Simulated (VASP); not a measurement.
# BaF2 (Frankdicksonite): F into a neighbouring F vacancy, part 4 of 5

Wanted: the minimum-energy path in BaF2 (Frankdicksonite) for this move: F into a neighbouring F vacancy. The start is a cell from a database of measured crystal structures.

VASP 6.6.1; PBEsol; plane waves and PAW (Ba_sv, F).

So far. Step 2 (Relax the host): The run ended after 2 ionic steps, 0.001 eV below its first step, once forces and stress met EDIFFG = -0.02. Step 3 (Relax the start): The run ended after 12 ionic steps, 0.681 eV below its first step, once the forces on the free atoms met EDIFFG = -0.05.

## (4) Relax the end (continued)

Step by step:

```tsv
step	energy less that of the first step (eV)	largest force (eV/Å)
1	0.0000	1.4181
2	-0.3382	0.8940
3	-0.5307	0.4036
4	-0.5314	0.3737
5	-0.5931	0.2816
6	-0.6600	0.2890
7	-0.6944	0.1249
8	-0.7039	0.1235
9	-0.7154	0.0693
10	-0.7203	0.0833
11	-0.7234	0.0436
```

The atoms that moved most (Å):

```tsv
atom	dx	dy	dz	length
F25	0.029	-0.007	-0.204	0.206
Ba3	0.100	0.096	-0.126	0.187
F18	0.029	0.174	0.022	0.178
F16	-0.016	-0.174	0.018	0.176
F22	0.017	0.000	0.170	0.171
F19	-0.165	-0.023	-0.004	0.166
F15	0.165	0.007	0.004	0.165
Ba2	-0.106	-0.063	-0.059	0.137
```

Final coordinates:

```xyz
35
Lattice="0.0000 6.1808 6.1808 6.1808 0.0000 6.1808 9.2713 9.2713 0.0000" Properties=species:S:1:pos:R:3 pbc="T T T"
Ba   -0.0161   -0.0205    0.0381
Ba    3.0196    3.0248   -0.0724
Ba    6.2833    6.2729   -0.1087
Ba    3.0946    0.0236    3.0647
Ba    6.2334    3.0196    3.1559
Ba    9.2733    6.1771    3.0936
Ba    0.0274    3.0873    3.0696
Ba    3.0121    6.2370    3.1602
Ba    6.1873    9.2608    3.0987
Ba    3.0928    3.0825    6.1752
Ba    6.1919    6.1923    6.1616
Ba    9.2686    9.2562    6.1711
F     7.7262    7.7137    4.6370
F    10.8242   10.8127    4.6346
F     7.8992    4.6485    7.7069
F    10.8173    7.5403    7.7232
F    13.8998   10.8172    7.7348
F     4.6410    7.9037    7.7051
F     7.5613   10.8112    7.7175
F    10.8297   13.8906    7.7282
F     7.7068    7.7174   10.8241
F    10.8216   10.8144   10.9851
F    13.9316   13.9284   10.7753
F     1.5494    1.5488    1.5190
F     4.6409    4.6414    4.4577
F     7.7269    7.7176    1.5578
F     4.6547    1.5354    4.6403
F     7.7154    4.6189    4.6351
F    10.8244    7.7416    4.6111
F     1.5366    4.6488    4.6434
F     4.6162    7.7193    4.6399
F     7.7507   10.8118    4.6164
F     4.6754    4.6662    7.6873
F     7.7149    7.7181    7.7362
F    10.7972   10.7821    7.7474
```

This step gave:

- electronic cycles: 109
- free energy (TOTEN): -207.2912 eV
- Fermi energy: -1.829 eV
- gap on the k-mesh: 6.024 eV
- least direct gap on the k-mesh: 6.089 eV

The run ended after 11 ionic steps, 0.723 eV below its first step, once the forces on the free atoms met EDIFFG = -0.05.

## (5) Nudged elastic band

Images on a straight line between the ends relax across the path, while springs keep them spaced along it.

This cell carries charge +1, set by NELECT and balanced by a uniform background.

The input, INCAR:

```
SYSTEM = Ba12F23
PREC = Normal
ENCUT = 400
EDIFF = 1E-05
NELM = 120
ISMEAR = 0
SIGMA = 0.05
LREAL = Auto
ALGO = Fast
GGA = PS
NELECT = 280
LWAVE = .FALSE.
LCHARG = .FALSE.
NCORE = 2
IMAGES = 3
SPRING = -5
IBRION = 1
POTIM = 0.3
NSW = 50
EDIFFG = -0.05
ISYM = 0
ISIF = 0
```

The input, POSCAR:

```
Ba12F23
1.0
    0.0000000000      6.1808363936      6.1808363936
    6.1808363936      0.0000000000      6.1808363936
    9.2712545904      9.2712545904      0.0000000000
Ba F
12 23
Direct
    0.0001745083      0.9999103985      0.0009541012
    0.0009812061      0.0008406293      0.3315621938
    0.9998893903      0.9997730950      0.6671160466
    0.9992392849      0.4980777464      0.0012711704
    0.9831208441      0.5039592784      0.3386273335
    0.0029315830      0.4992624900      0.6645848451
    0.4984037649      0.9992263505      0.0011191342
    0.5044629177      0.9832882196      0.3384697709
    0.4992331745      0.0035811165      0.6644276481
    0.5083751446      0.5082500173      0.9839719777
    0.5045347972      0.5049317677      0.3376539023
    0.4960459528      0.4964026368      0.6713139901
    0.3760138971      0.3766624466      0.5824577786
    0.3733051682      0.3727919998      0.9184640281
    0.3748401313      0.8737146640      0.2521294546
    0.3760491038      0.8721319481      0.5836399550
    0.3747991536      0.8778766299      0.9146649678
    0.8731001467      0.3745768107      0.2522270487
    0.8718864593      0.3755496780      0.5839226774
    0.8778942716      0.3745766387      0.9147729170
    0.8736138894      0.8733566346      0.2521093525
    0.8774814847      0.8776354722      0.5779256454
    0.8724027146      0.8723437102      0.9215228322
    0.1243832207      0.1240264571      0.0846431592
    0.1386384351      0.1388715433      0.4069999600
    0.1245221935      0.1246596403      0.7501309983
    0.1389506563      0.6101459837      0.0934461724
    0.1396151820      0.6118717195      0.4060640997
    0.1219589989      0.6252558530      0.7513764157
    0.6109222781      0.1391427078      0.0931483924
    0.6122048230      0.1394692176      0.4060046279
    0.6253741692      0.1227248815      0.7511108619
    0.6099933402      0.6103322857      0.0931065259
    0.6231932235      0.6234281937      0.4192332012
    0.6275574681      0.6279498329      0.7455545722
```

The input, KPOINTS:

```
Automatic mesh
0
Gamma
2 2 1
0 0 0
```

The input, 00/POSCAR:

```
Ba12F23
1.0
    0.0000000000      6.1808363936      6.1808363936
    6.1808363936      0.0000000000      6.1808363936
    9.2712545904      9.2712545904      0.0000000000
Ba F
12 23
Direct
    0.0001745083      0.9999103985      0.0009541012
    0.0009812061      0.0008406293      0.3315621938
    0.9998893903      0.9997730950      0.6671160466
    0.9992392849      0.4980777464      0.0012711704
    0.9831208441      0.5039592784      0.3386273335
    0.0029315830      0.4992624900      0.6645848451
    0.4984037649      0.9992263505      0.0011191342
    0.5044629177      0.9832882196      0.3384697709
    0.4992331745      0.0035811165      0.6644276481
    0.5083751446      0.5082500173      0.9839719777
    0.5045347972      0.5049317677      0.3376539023
    0.4960459528      0.4964026368      0.6713139901
    0.3760138971      0.3766624466      0.5824577786
    0.3733051682      0.3727919998      0.9184640281
    0.3748401313      0.8737146640      0.2521294546
    0.3760491038      0.8721319481      0.5836399550
    0.3747991536      0.8778766299      0.9146649678
    0.8731001467      0.3745768107      0.2522270487
    0.8718864593      0.3755496780      0.5839226774
    0.8778942716      0.3745766387      0.9147729170
    0.8736138894      0.8733566346      0.2521093525
    0.8774814847      0.8776354722      0.5779256454
    0.8724027146      0.8723437102      0.9215228322
    0.1243832207      0.1240264571      0.0846431592
    0.1386384351      0.1388715433      0.4069999600
    0.1245221935      0.1246596403      0.7501309983
    0.1389506563      0.6101459837      0.0934461724
    0.1396151820      0.6118717195      0.4060640997
    0.1219589989      0.6252558530      0.7513764157
    0.6109222781      0.1391427078      0.0931483924
    0.6122048230      0.1394692176      0.4060046279
    0.6253741692      0.1227248815      0.7511108619
    0.6099933402      0.6103322857      0.0931065259
    0.6231932235      0.6234281937      0.4192332012
    0.6275574681      0.6279498329      0.7455545722
```

The input, 01/POSCAR:

```
Ba12F23
1.0
    0.0000000000      6.1808363936      6.1808363936
    6.1808363936      0.0000000000      6.1808363936
    9.2712545904      9.2712545904      0.0000000000
Ba F
12 23
Direct
    0.0008115262      1.0007934071     -0.0002921648
   -0.0006227684     -0.0009383170      0.3311414956
    0.9975070986      0.9978412406      0.6710934632
    0.9993024093      0.4976446082      0.0016739574
    0.9861689656      0.5067877672      0.3361756197
    0.0021482706      0.4996276439      0.6650387494
    0.4977650803      0.9996164744      0.0014477135
    0.5074774248      0.9861570693      0.3359470105
    0.4992500184      0.0031971610      0.6648220427
    0.5059586680      0.5062811086      0.9879802726
    0.5030212660      0.5033014887      0.3371359792
    0.4965869929      0.4973539235      0.6700457183
    0.3755340709      0.3765270854      0.5824947332
    0.3734751278      0.3735573838      0.9180812406
    0.3712514438      0.8768921425      0.2543621858
    0.3719564084      0.8765643338      0.5811079643
    0.3751844364      0.8771746968      0.9149626230
    0.8766352453      0.3707751454      0.2544214084
    0.8757171015      0.3720137530      0.5815984182
    0.8766175811      0.3753235496      0.9151767070
    0.8743284011      0.8737100134      0.2511026773
    0.8801265615      0.8805326450      0.5770454838
    0.8721565067      0.8722400538      0.9214871399
    0.1239947464      0.1237514198      0.0847754473
    0.1941426735      0.1942946346      0.3702972597
    0.1247088664      0.1251875852      0.7498257644
    0.1349727278      0.6145384104      0.0909798634
    0.1358282161      0.6152666455      0.4083513007
    0.1223767394      0.6245422218      0.7516795762
    0.6150401756      0.1353222256      0.0906521716
    0.6157472970      0.1356822502      0.4082597426
    0.6242987258      0.1234981756      0.7513629002
    0.6127758163      0.6134030386      0.0921339126
    0.6239155890      0.6239623320      0.4181977077
    0.6270433945      0.6279492752      0.7456563979
```

The input, 02/POSCAR:

```
Ba12F23
1.0
    0.0000000000      6.1808363936      6.1808363936
    6.1808363936      0.0000000000      6.1808363936
    9.2712545904      9.2712545904      0.0000000000
Ba F
12 23
Direct
    0.0014485440      1.0016764157     -0.0015384307
   -0.0022267428     -0.0027172633      0.3307207975
    0.9951248070      0.9959093862      0.6750708798
    0.9993655336      0.4972114700      0.0020767443
    0.9892170870      0.5096162559      0.3337239059
    0.0013649581      0.4999927978      0.6654926537
    0.4971263958      1.0000065982      0.0017762928
    0.5104919318      0.9890259190      0.3334242500
    0.4992668622      0.0028132056      0.6652164372
    0.5035421915      0.5043121998      0.9919885674
    0.5015077348      0.5016712097      0.3366180560
    0.4971280330      0.4983052102      0.6687774466
    0.3750542447      0.3763917242      0.5825316878
    0.3736450874      0.3743227679      0.9176984532
    0.3676627562      0.8800696210      0.2565949170
    0.3678637130      0.8809967196      0.5785759736
    0.3755697193      0.8764727638      0.9152602782
    0.8801703439      0.3669734802      0.2566157680
    0.8795477437      0.3684778279      0.5792741591
    0.8753408906      0.3760704605      0.9155804969
    0.8750429127      0.8740633922      0.2500960020
    0.8827716382      0.8834298178      0.5761653222
    0.8719102988      0.8721363974      0.9214514476
    0.1236062722      0.1234763825      0.0849077354
    0.2496469118      0.2497177258      0.3335945594
    0.1248955393      0.1257155302      0.7495205304
    0.1309947994      0.6189308372      0.0885135545
    0.1320412502      0.6186615715      0.4106385017
    0.1227944798      0.6238285906      0.7519827368
    0.6191580731      0.1315017434      0.0881559508
    0.6192897711      0.1318952828      0.4105148573
    0.6232232824      0.1242714697      0.7516149385
    0.6155582924      0.6164737914      0.0911612994
    0.6246379544      0.6244964703      0.4171622141
    0.6265293208      0.6279487175      0.7457582236
```

The input, 03/POSCAR:

```
Ba12F23
1.0
    0.0000000000      6.1808363936      6.1808363936
    6.1808363936      0.0000000000      6.1808363936
    9.2712545904      9.2712545904      0.0000000000
Ba F
12 23
Direct
    0.0020855619      1.0025594243     -0.0027846967
   -0.0038307173     -0.0044962096      0.3303000993
    0.9927425153      0.9939775318      0.6790482963
    0.9994286580      0.4967783319      0.0024795312
    0.9922652084      0.5124447446      0.3312721921
    0.0005816457      0.5003579517      0.6659465580
    0.4964877112      1.0003967221      0.0021048721
    0.5135064389      0.9918947688      0.3309014896
    0.4992837061      0.0024292502      0.6656108318
    0.5011257150      0.5023432911      0.9959968623
    0.4999942035      0.5000409307      0.3361001328
    0.4976690731      0.4992564968      0.6675091748
    0.3745744184      0.3762563629      0.5825686424
    0.3738150469      0.3750881520      0.9173156657
    0.3640740687      0.8832470994      0.2588276481
    0.3637710176      0.8854291053      0.5760439828
    0.3759550022      0.8757708308      0.9155579335
    0.8837054425      0.3631718149      0.2588101277
    0.8833783859      0.3649419028      0.5769499000
    0.8740642002      0.3768173713      0.9159842868
    0.8757574244      0.8744167710      0.2490893268
    0.8854167150      0.8863269906      0.5752851605
    0.8716640910      0.8720327409      0.9214157554
    0.1232177980      0.1232013452      0.0850400236
    0.3051511502      0.3051408171      0.2968918591
    0.1250822122      0.1262434752      0.7492152965
    0.1270168709      0.6233232639      0.0860472456
    0.1282542843      0.6220564975      0.4129257027
    0.1232122202      0.6231149593      0.7522858974
    0.6232759706      0.1276812613      0.0856597300
    0.6228322452      0.1281083153      0.4127699720
    0.6221478389      0.1250447638      0.7518669769
    0.6183407685      0.6195445443      0.0901886862
    0.6253603198      0.6250306086      0.4161267206
    0.6260152472      0.6279481598      0.7458600493
```

The input, 04/POSCAR:

```
Ba12F23
1.0
    0.0000000000      6.1808363936      6.1808363936
    6.1808363936      0.0000000000      6.1808363936
    9.2712545904      9.2712545904      0.0000000000
Ba F
12 23
Direct
    0.0027225798      1.0034424329     -0.0040309627
   -0.0054346918     -0.0062751559      0.3298794011
    0.9903602236      0.9920456774      0.6830257129
    0.9994917824      0.4963451937      0.0028823182
    0.9953133299      0.5152732334      0.3288204783
   -0.0002016668      0.5007231056      0.6664004623
    0.4958490266      1.0007868460      0.0024334514
    0.5165209460      0.9947636185      0.3283787291
    0.4993005500      0.0020452947      0.6660052264
    0.4987092384      0.5003743824      1.0000051572
    0.4984806723      0.4984106517      0.3355822097
    0.4982101132      0.5002077835      0.6662409030
    0.3740945922      0.3761210017      0.5826055970
    0.3739850065      0.3758535360      0.9169328782
    0.3604853812      0.8864245779      0.2610603793
    0.3596783222      0.8898614910      0.5735119921
    0.3763402850      0.8750688977      0.9158555887
    0.8872405411      0.3593701497      0.2610044874
    0.8872090281      0.3614059778      0.5746256408
    0.8727875097      0.3775642822      0.9163880768
    0.8764719361      0.8747701498      0.2480826516
    0.8880617918      0.8892241634      0.5744049989
    0.8714178831      0.8719290845      0.9213800631
    0.1228293237      0.1229263079      0.0851723117
    0.3606553886      0.3605639084      0.2601891588
    0.1252688851      0.1267714201      0.7489100626
    0.1230389424      0.6277156907      0.0835809366
    0.1244673184      0.6254514235      0.4152129037
    0.1236299607      0.6224013281      0.7525890579
    0.6273938681      0.1238607791      0.0831635092
    0.6263747192      0.1243213479      0.4150250867
    0.6210723955      0.1258180579      0.7521190152
    0.6211232446      0.6226152972      0.0892160729
    0.6260826853      0.6255647469      0.4150912270
    0.6255011736      0.6279476021      0.7459618750
```

The projector-augmented-wave data sets are Ba_sv and F (PBE family, release 64).

Command:

```sh
mpirun -np 6 vasp_std
```

The program printed:

```text
[banner, memory and clock lines left out]
running    6 mpi-ranks, on    1 nodes
 each image running on    2 cores
 distrk:  each k-point on    2 cores,    1 groups
 distr:  one band on    2 cores,    1 groups

 POSCAR found type information on POSCAR BaF
 01/POSCAR found :  2 types and      35 ions
 [... a notice as in an earlier step ...]

 LDA part: xc-table for (Slater+PW92), standard interpolation
 POSCAR found type information on POSCAR BaF
 00/POSCAR found :  2 types and      35 ions
 POSCAR found type information on POSCAR BaF
 04/POSCAR found :  2 types and      35 ions
 [... a notice as in an earlier step ...]

 POSCAR, INCAR and KPOINTS ok, starting setup
 FFT: planning ... GRIDC
 FFT: planning ... GRID_SOFT
 FFT: planning ... GRID
 WAVECAR not read
 entering main loop
       N       E                     dE             d eps       ncg     rms          rms(c)
DAV:   1     0.208599086447E+04    0.20860E+04   -0.12750E+05  1344   0.127E+03
DAV:   2    -0.377331003973E+02   -0.21237E+04   -0.20696E+04  1640   0.324E+02
DAV:   3    -0.215497322412E+03   -0.17776E+03   -0.17688E+03  1600   0.996E+01
DAV:   4    -0.223648089878E+03   -0.81508E+01   -0.81444E+01  1920   0.179E+01
BRMIX: very serious problems
 the old and the new charge density differ
 old charge density:   281.00000 new  279.99999
DAV:   5    -0.223789295914E+03   -0.14121E+00   -0.14119E+00  1920   0.259E+00BRMIX: very serious problems
 the old and the new charge density differ
 old charge density:   281.00000 new  279.99998
    0.267E+01
BRMIX: very serious problems
 the old and the new charge density differ
 old charge density:   281.00000 new  279.99998
RMM:   6    -0.206476248779E+03    0.17313E+02   -0.71723E+01  1344   0.169E+01    0.144E+01
RMM:   7    -0.206708570798E+03   -0.23232E+00   -0.11198E+01  1470   0.455E+00    0.909E+00
RMM:   8    -0.206745330534E+03   -0.36760E-01   -0.21426E+00  1390   0.403E+00    0.156E+00
RMM:   9    -0.206813171254E+03   -0.67841E-01   -0.80166E-01  1695   0.138E+00    0.697E-01
RMM:  10    -0.206888127570E+03   -0.74956E-01   -0.14939E-01  1813   0.621E-01    0.356E-01
RMM:  11    -0.206905452141E+03   -0.17325E-01   -0.53332E-02  1862   0.379E-01    0.142E-01
RMM:  12    -0.206907982219E+03   -0.25301E-02   -0.23960E-02  2262   0.192E-01    0.782E-02
RMM:  13    -0.206909026823E+03   -0.10446E-02   -0.80513E-03  2169   0.123E-01    0.712E-02
RMM:  14    -0.206909480951E+03   -0.45413E-03   -0.47412E-03  2040   0.111E-01    0.559E-02
RMM:  15    -0.206909638790E+03   -0.15784E-03   -0.26252E-03  2029   0.728E-02    0.166E-02
RMM:  16    -0.206909763201E+03   -0.12441E-03   -0.13526E-03  1777   0.416E-02    0.145E-02
RMM:  17    -0.206909822600E+03   -0.59400E-04   -0.60223E-04  1636   0.309E-02    0.159E-02
RMM:  18    -0.206909845262E+03   -0.22661E-04   -0.29339E-04  1598   0.241E-02    0.727E-03
RMM:  19    -0.206909862391E+03   -0.17129E-04   -0.17881E-04  1507   0.158E-02    0.599E-03
RMM:  20    -0.206909869455E+03   -0.70635E-05   -0.74708E-05  1240   0.980E-03
   1 F= -.20690987E+03 E0= -.20690987E+03  d E =-.206910E+03
 BRION: g(F)=  0.403E+00 g(S)=  0.000E+00
 bond charge predicted
       N       E                     dE             d eps       ncg     rms          rms(c)
DAV:   1    -0.206955585545E+03   -0.45723E-01   -0.54036E+00  1488   0.573E+00    0.519E-01
RMM:   2    -0.206969457514E+03   -0.13872E-01   -0.17836E-01  1344   0.944E-01    0.254E-01
RMM:   3    -0.206971047091E+03   -0.15896E-02   -0.25279E-02  1458   0.282E-01    0.172E-01
RMM:   4    -0.206971078736E+03   -0.31645E-04   -0.45289E-03  1582   0.129E-01    0.596E-02
RMM:   5    -0.206971141834E+03   -0.63099E-04   -0.11152E-03  1845   0.495E-02    0.199E-02
RMM:   6    -0.206971165061E+03   -0.23227E-04   -0.26164E-04  1620   0.220E-02    0.786E-03
RMM:   7    -0.206971172356E+03   -0.72946E-05   -0.83619E-05  1084   0.123E-02
   2 F= -.20697117E+03 E0= -.20697117E+03  d E =-.613029E-01
[... from here on, the cycles between the ionic steps are left out ...]
   3 F= -.20700863E+03 E0= -.20700863E+03  d E =-.374527E-01
   4 F= -.20701856E+03 E0= -.20701856E+03  d E =-.993768E-02
   5 F= -.20703579E+03 E0= -.20703579E+03  d E =-.172306E-01
   6 F= -.20704347E+03 E0= -.20704347E+03  d E =-.767549E-02
   7 F= -.20705189E+03 E0= -.20705189E+03  d E =-.841795E-02
   8 F= -.20705615E+03 E0= -.20705615E+03  d E =-.426656E-02
   9 F= -.20706362E+03 E0= -.20706362E+03  d E =-.746579E-02
  10 F= -.20706754E+03 E0= -.20706754E+03  d E =-.392304E-02
 BRION: g(F)=  0.256E-02 g(S)=  0.000E+00
 BRIONS problems: POTIM should be increased
 retain N=  1 mean eig=19.42
 eig:  19.419
 bond charge predicted
       N       E                     dE             d eps       ncg     rms          rms(c)
DAV:   1    -0.207060643156E+03    0.68958E-02   -0.54125E+00  1392   0.661E+00    0.311E-01
RMM:   2    -0.207070731676E+03   -0.10089E-01   -0.10914E-01  1344   0.885E-01    0.952E-02
RMM:   3    -0.207070983423E+03   -0.25175E-03   -0.82061E-03  1419   0.227E-01    0.679E-02
RMM:   4    -0.207071068904E+03   -0.85481E-04   -0.23295E-03  2026   0.800E-02    0.238E-02
RMM:   5    -0.207071097568E+03   -0.28664E-04   -0.42826E-04  2083   0.331E-02    0.919E-03
RMM:   6    -0.207071108191E+03   -0.10623E-04   -0.11757E-04  1595   0.171E-02    0.696E-03
RMM:   7    -0.207071111937E+03   -0.37461E-05   -0.48376E-05  1249   0.101E-02
  11 F= -.20707111E+03 E0= -.20707111E+03  d E =-.356978E-02
 BRION: g(F)=  0.192E-02 g(S)=  0.000E+00
 BRIONS problems: POTIM should be increased
 retain N=  1 mean eig=16.71
 eig:  16.707
 reached required accuracy - stopping structural energy minimisation
```

It took 25 min on 6 MPI ranks of AMD EPYC 7R43, shared host; peak memory 2 GiB.

[end of part 4 of 5]

[Lines on the potential files, build, host, timing and source positions are cut from VASP's logs without a mark.]

[Logs are printed without paths, hosts, clocks, repeated set-up lines and the standing remarks that a program may print on its own settings, such as how far it seeks lower states.]

[Hosts, paths, dates, database ids (printed as entryN), source tags and the programs' standing remarks are cut or masked in the printed files.]

[Runs that stopped without an error message from VASP are left out.]
